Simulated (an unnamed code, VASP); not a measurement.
# Cross-check of MoSe2 between VASP and the unnamed code, part 2 of 2

Aim: how closely do two programs agree when they are given the same cell, functional and k mesh? The cell is taken from a series of runs on this material, whose earlier steps may have relaxed, scaled, displaced or heated it; both programs get it as it stands.

VASP 6.6.1 and the unnamed code.

So far: The structure; the unnamed code: relaxation of cell and atoms, PBE with D3(BJ).

### 3. VASP: relaxation of cell and atoms, PBE with D3(BJ)

Level of this step: PBE with D3(BJ), no spin polarisation; plane waves and PAW (Se, Mo_sv) (VASP).

The same cell, functional, mesh and smearing now go to VASP, with its own data sets.

Lines of VASP's logs that name or quote its potential files are left out.

File INCAR:

```
SYSTEM = MoSe2
PREC = Accurate
ENCUT = 500
EDIFF = 1E-07
NELM = 120
ISMEAR = 0
SIGMA = 0.02
LREAL = .FALSE.
ALGO = Normal
GGA = PE
IVDW = 12
NBANDS = 32
LASPH = .TRUE.
LORBIT = 11
LWAVE = .FALSE.
LCHARG = .FALSE.
ISIF = 3
IBRION = 2
NSW = 80
EDIFFG = -0.005
GGA_COMPAT = .FALSE.
NELMIN = 4
EFERMI = MIDGAP
KPAR = 2
```

File POSCAR:

```
MoSe2
1.0
    3.2776440000      0.0000000000      0.0000000000
   -1.6388220000      2.8385230000      0.0000000000
    0.0000000000      0.0000000000     12.7173650000
Se Mo
4 2
Direct
    0.3333335095      0.6666666668      0.6183831320
    0.6666668429      0.3333333334      0.1183831320
    0.3333335095      0.6666666668      0.8816168680
    0.6666668429      0.3333333334      0.3816168680
    0.3333335095      0.6666666668      0.2500000000
    0.6666668429      0.3333333334      0.7500000000
```

File KPOINTS:

```
Automatic mesh
0
Gamma
9 9 2
0 0 0
```

PAW data sets: Se and Mo_sv (PBE family, release 64).

The run is started by

```
$ mpirun -np 2 vasp_std
```

Numbers of over 12 decimals in the logs are rounded to 6 here.

Log:

```text
[banner, memory and clock lines left out]
running    2 mpi-ranks, on    1 nodes
 distrk:  each k-point on    1 cores,    2 groups
 distr:  one band on    1 cores,    1 groups

 POSCAR found type information on POSCAR SeMo
 POSCAR found :  2 types and       6 ions
 LDA part: xc-table for (Slater+PW92), standard interpolation
 POSCAR, INCAR and KPOINTS ok, starting setup
 FFT: planning ... GRIDC
 FFT: planning ... GRID_SOFT
 FFT: planning ... GRID
 WAVECAR not read
 entering main loop
       N       E                     dE             d eps       ncg     rms          rms(c)
DAV:   1     0.429551092794E+03    0.42955E+03   -0.28463E+04  1744   0.147E+03
DAV:   2    -0.175181484553E+02   -0.44707E+03   -0.43566E+03  1880   0.373E+02
DAV:   3    -0.412481402935E+02   -0.23730E+02   -0.23478E+02  1968   0.734E+01
DAV:   4    -0.417266466599E+02   -0.47851E+00   -0.47545E+00  1840   0.100E+01
DAV:   5    -0.417385422169E+02   -0.11896E-01   -0.11889E-01  2016   0.135E+00    0.252E+01
DAV:   6    -0.405346260169E+02    0.12039E+01   -0.13883E+01  1680   0.199E+01    0.756E+00
DAV:   7    -0.401758715886E+02    0.35875E+00   -0.91985E+00  1688   0.140E+01    0.671E+00
DAV:   8    -0.398058281083E+02    0.37004E+00   -0.14053E+00  1832   0.626E+00    0.175E+00
DAV:   9    -0.398108017232E+02   -0.49736E-02   -0.13222E-01  1984   0.179E+00    0.100E+00
DAV:  10    -0.398059247650E+02    0.48770E-02   -0.29181E-02  1904   0.999E-01    0.134E-01
DAV:  11    -0.398061546379E+02   -0.22987E-03   -0.10077E-03  1896   0.171E-01    0.598E-02
DAV:  12    -0.398061348683E+02    0.19770E-04   -0.29706E-04  1928   0.984E-02    0.183E-02
DAV:  13    -0.398061501528E+02   -0.15285E-04   -0.37557E-05  1832   0.320E-02    0.145E-02
DAV:  14    -0.398061505923E+02   -0.43942E-06   -0.96237E-06  1984   0.160E-02    0.231E-03
DAV:  15    -0.398061505907E+02    0.15189E-08   -0.29376E-07  1648   0.258E-03
   1 F= -.42683490E+02 E0= -.42683490E+02  d E =-.426835E+02
 curvature:   0.00 expect dE= 0.000E+00 dE for cont linesearch  0.000E+00
 trial: gam= 0.00000 g(F)=  0.214E-03 g(S)=  0.959E-03 ort = 0.000E+00 (trialstep = 0.100E+01)
 search vector abs. value=  0.117E-02
 bond charge predicted
       N       E                     dE             d eps       ncg     rms          rms(c)
DAV:   1    -0.398308636116E+02   -0.24713E-01   -0.27580E-01  1584   0.400E+00    0.107E+00
DAV:   2    -0.398235681132E+02    0.72955E-02   -0.93871E-02  1696   0.180E+00    0.376E-01
DAV:   3    -0.398195520767E+02    0.40160E-02   -0.27792E-02  1696   0.733E-01    0.191E-01
DAV:   4    -0.398189500081E+02    0.60207E-03   -0.29649E-03  1712   0.323E-01    0.452E-02
DAV:   5    -0.398189430542E+02    0.69539E-05   -0.35417E-04  1936   0.992E-02    0.582E-02
DAV:   6    -0.398189310160E+02    0.12038E-04   -0.74279E-05  1848   0.447E-02    0.124E-02
DAV:   7    -0.398189297662E+02    0.12498E-05   -0.10897E-05  1728   0.219E-02    0.475E-03
DAV:   8    -0.398189297119E+02    0.54231E-07   -0.82545E-07  1624   0.529E-03
   2 F= -.42682926E+02 E0= -.42682926E+02  d E =0.564479E-03
 trial-energy change:    0.000564  1 .order    0.000528   -0.001173    0.002228
 step:   0.3305(harm=  0.3448)  dis= 0.00053  next Energy=   -42.683683 (dE=-0.192E-03)
 bond charge predicted
       N       E                     dE             d eps       ncg     rms          rms(c)
DAV:   1    -0.398160501635E+02    0.28796E-02   -0.12341E-01  1584   0.268E+00    0.729E-01
DAV:   2    -0.398126876901E+02    0.33625E-02   -0.40089E-02  1696   0.118E+00    0.246E-01
DAV:   3    -0.398110263774E+02    0.16613E-02   -0.12298E-02  1688   0.481E-01    0.127E-01
DAV:   4    -0.398107567407E+02    0.26964E-03   -0.13454E-03  1672   0.218E-01    0.315E-02
DAV:   5    -0.398107615750E+02   -0.48343E-05   -0.15906E-04  1896   0.675E-02    0.410E-02
DAV:   6    -0.398107658566E+02   -0.42816E-05   -0.36840E-05  1800   0.313E-02    0.928E-03
DAV:   7    -0.398107648468E+02    0.10098E-05   -0.60178E-06  1760   0.161E-02    0.322E-03
DAV:   8    -0.398107648470E+02   -0.15189E-09   -0.49571E-07  1544   0.413E-03
   3 F= -.42683685E+02 E0= -.42683685E+02  d E =-.194793E-03
 curvature:  -0.17 expect dE=-0.766E-06 dE for cont linesearch -0.700E-07
 trial: gam=-0.01482 g(F)=  0.104E-05 g(S)=  0.340E-05 ort = 0.218E-04 (trialstep = 0.866E+00)
 search vector abs. value=  0.406E-05
 reached required accuracy - stopping structural energy minimisation
```

Parts of OUTCAR (step 3):

```text
ion  position               nearest neighbor table
   1  0.333  0.667  0.618-   6 2.53   6 2.53   6 2.53
   2  0.667  0.333  0.118-   5 2.53   5 2.53   5 2.53
   3  0.333  0.667  0.882-   6 2.53   6 2.53   6 2.53
   4  0.667  0.333  0.382-   5 2.53   5 2.53   5 2.53
   5  0.333  0.667  0.250-   2 2.53   4 2.53   2 2.53   4 2.53   2 2.53   4 2.53
   6  0.667  0.333  0.750-   1 2.53   3 2.53   1 2.53   3 2.53   1 2.53   3 2.53

  LATTYP: Found a hexagonal cell.
 ALAT       =     3.2776440000
 C/A-ratio  =     3.8800324257

 Subroutine GETGRP returns: Found 24 space group operations
 (whereof 12 operations were pure point group operations)

The static configuration has the point symmetry D_3d.
 The point group associated with its full space group is D_6h.

 Found     24 irreducible k-points:

   k-points           NKPTS =     24   k-points in BZ     NKDIM =     24   number of bands    NBANDS=     32

   dimension x,y,z NGX =    24 NGY =   24 NGZ =   96
   dimension x,y,z NGXF=    48 NGYF=   48 NGZF=  192

   ENCUT  =  500.0 eV  36.75 Ry    6.06 a.u.   5.98  5.98 23.19*2*pi/ulx,y,z

   NELECT =      52.0000    total number of electrons

 k-points in reciprocal lattice and weights: Automatic mesh
   0.00000000  0.00000000  0.00000000       0.006
   0.11111111  0.00000000  0.00000000       0.037
   0.22222222 -0.00000000  0.00000000       0.037
   0.33333333  0.00000000  0.00000000       0.037
   0.44444444 -0.00000000  0.00000000       0.037
   0.11111111  0.11111111  0.00000000       0.037
   0.22222222  0.11111111  0.00000000       0.074
   0.33333333  0.11111111  0.00000000       0.074
   0.44444444  0.11111111  0.00000000       0.037
[...]
0.33333333  0.22222222  0.50000000       0.074
   0.33333333  0.33333333  0.50000000       0.012

 Edisp (eV)   -2.86400

 average (electrostatic) potential at core
       1 -51.8121       2 -51.8121       3 -51.8121       4 -51.8121       5 -75.2307
       6 -75.2307

 E-fermi :   7.1428

 k-point     1 :       0.0000    0.0000    0.0000
  band No.  band energies     occupation
    ...
     22       5.2395      2.00000
     23       5.2395      2.00000
     24       5.5287      2.00000
     25       6.0460      2.00000
     26       6.7214      2.00000
     27       9.1766      0.00000
     28       9.1766      0.00000
     29       9.2659      0.00000
     30       9.2659      0.00000
     31       9.3169      0.00000
    ...

 k-point     2 :       0.1111    0.0000    0.0000
  band No.  band energies     occupation
    ...
     22       4.9732      2.00000
     23       5.1975      2.00000
     24       5.5697      2.00000
     25       6.1560      2.00000
     26       6.4055      2.00000
     27       8.7903      0.00000
     28       8.8360      0.00000
     29       8.9438      0.00000
     30       9.0266      0.00000
     31       9.0397      0.00000
    ...

 k-point     3 :       0.2222   -0.0000    0.0000
  band No.  band energies     occupation
    ...
     22       4.7865      2.00000
     23       4.8703      2.00000
     24       5.4845      2.00000
     25       5.5799      2.00000
     26       5.6507      2.00000
     27       7.9263      0.00000
     28       8.5382      0.00000
     29       8.6149      0.00000
     30       8.7623      0.00000
     31       8.8645      0.00000
    ...

 Edisp (eV)   -2.87292

  Total      -0.00332    -0.00332     0.02003     0.00000    -0.00000     0.00000
  in kB      -0.04484    -0.04484     0.27087     0.00000    -0.00000     0.00000
  external pressure =        0.06 kB  Pullay stress =        0.00 kB

  energy-cutoff  :      500.00
  volume of cell :      118.50
      direct lattice vectors                 reciprocal lattice vectors
     3.278916496 -0.000000000 -0.000000000     0.304978794  0.176079587  0.000000000
    -1.639458248  2.839625014  0.000000000     0.000000000  0.352159174  0.000000000
     0.000000000  0.000000000 12.726715347     0.000000000 -0.000000000  0.078574870

 POSITION                                       TOTAL-FORCE (eV/Angst)
 -----------------------------------------------------------------------------------
      0.00000      1.89308      7.86945        -0.000000     -0.000000      0.002325
      1.63946      0.94654      1.50609        -0.000000      0.000000      0.002325
      0.00000      1.89308     11.22062         0.000000     -0.000000     -0.002325
      1.63946      0.94654      4.85726        -0.000000      0.000000     -0.002325
      0.00000      1.89308      3.18168         0.000000      0.000000      0.000000
      1.63946      0.94654      9.54504         0.000000     -0.000000      0.000000
 -----------------------------------------------------------------------------------
    total drift:                               -0.001511     -0.000013     -0.000000

  FREE ENERGIE OF THE ION-ELECTRON SYSTEM (eV)
  ---------------------------------------------------
  free  energy   TOTEN  =       -42.6836852491 eV

  energy  without entropy=      -42.6836852491  energy(sigma->0) =      -42.68368525

 reached required accuracy - stopping structural energy minimisation

 total charge
# of ion       s       p       d       tot
------------------------------------------
    1        1.481   2.329   0.066   3.875
    2        1.481   2.329   0.066   3.875
    3        1.481   2.329   0.066   3.875
    4        1.481   2.329   0.066   3.875
    5        2.274   6.186   3.955  12.415
    6        2.274   6.186   3.955  12.415
--------------------------------------------------
tot         10.471  21.688   8.171  40.330

[... 3 further parts left out ...]
```

CONTCAR:

```
MoSe2
   1.00000000000000
     3.2789164964116031   -0.0000000000000000   -0.0000000000000000
    -1.6394582482058015    2.8396250142552892    0.0000000000000000
     0.0000000000000000    0.0000000000000000   12.7267153468006171
  Se              Mo
     4     2
Direct
     0.3333335095000010    0.6666666667999976    0.6183411788570626
     0.6666668428999998    0.3333333333999988    0.1183411788570626
     0.3333335095000010    0.6666666667999976    0.8816588211429374
     0.6666668428999998    0.3333333333999988    0.3816588211429375
     0.3333335095000010    0.6666666667999976    0.2500000000000000
     0.6666668428999998    0.3333333333999988    0.7500000000000000
```

The run keeps the 24 symmetry operations of its start, so it cannot find a distortion of lower symmetry.

### 4. Comparison

Known differences besides the potentials themselves: the data sets hold 92 valence electrons in the unnamed code (on its PAW soft_1 files) and 52 in VASP; the cutoff is 420 eV in the unnamed code and 500 eV in VASP; the unnamed code adds a Pulay correction to the stress that steers its cell, VASP none. Total energies have different zeros and are not compared.

Both answers:

| quantity | unnamed code | VASP | difference |
| --- | --- | --- | --- |
| volume (Å³) | 118.37 | 118.50 | -0.10 % |
| edge a after relaxation, in the typed setting (Å) | 3.277 | 3.279 | -0.07 % |
| edge c after relaxation, in the typed setting (Å) | 12.731 | 12.727 | +0.03 % |

### 5. Results

```yaml
difference_in_volume_relaxation_of_cell_and_atoms_pbe_with_d3_bj: -0.10 %
```

In words: The difference in volume is -0.10 % (relaxation of cell and atoms, PBE with D3(BJ)), within the 1.2 % picked in this series as the mark of a large difference, as far as the stopping tolerances let one tell. The data sets hold unlike numbers of valence electrons (92 in the unnamed code and 52 in VASP), so part of the differences may come from the potentials. How closely two codes agree says nothing of how well the functional describes the real material.

[Lines on the potential files, build, host, timing and source positions are cut from VASP's logs without a mark.]

[Logs are printed without paths, hosts, clocks, repeated set-up lines and the standing remarks that a program may print on its own settings, such as how far it seeks lower states.]

[Hosts, paths, dates, database ids (printed as entryN), source tags and the programs' standing remarks are cut or masked in the printed files.]

[VASP runs that did not converge can be left out without a line of their own.]
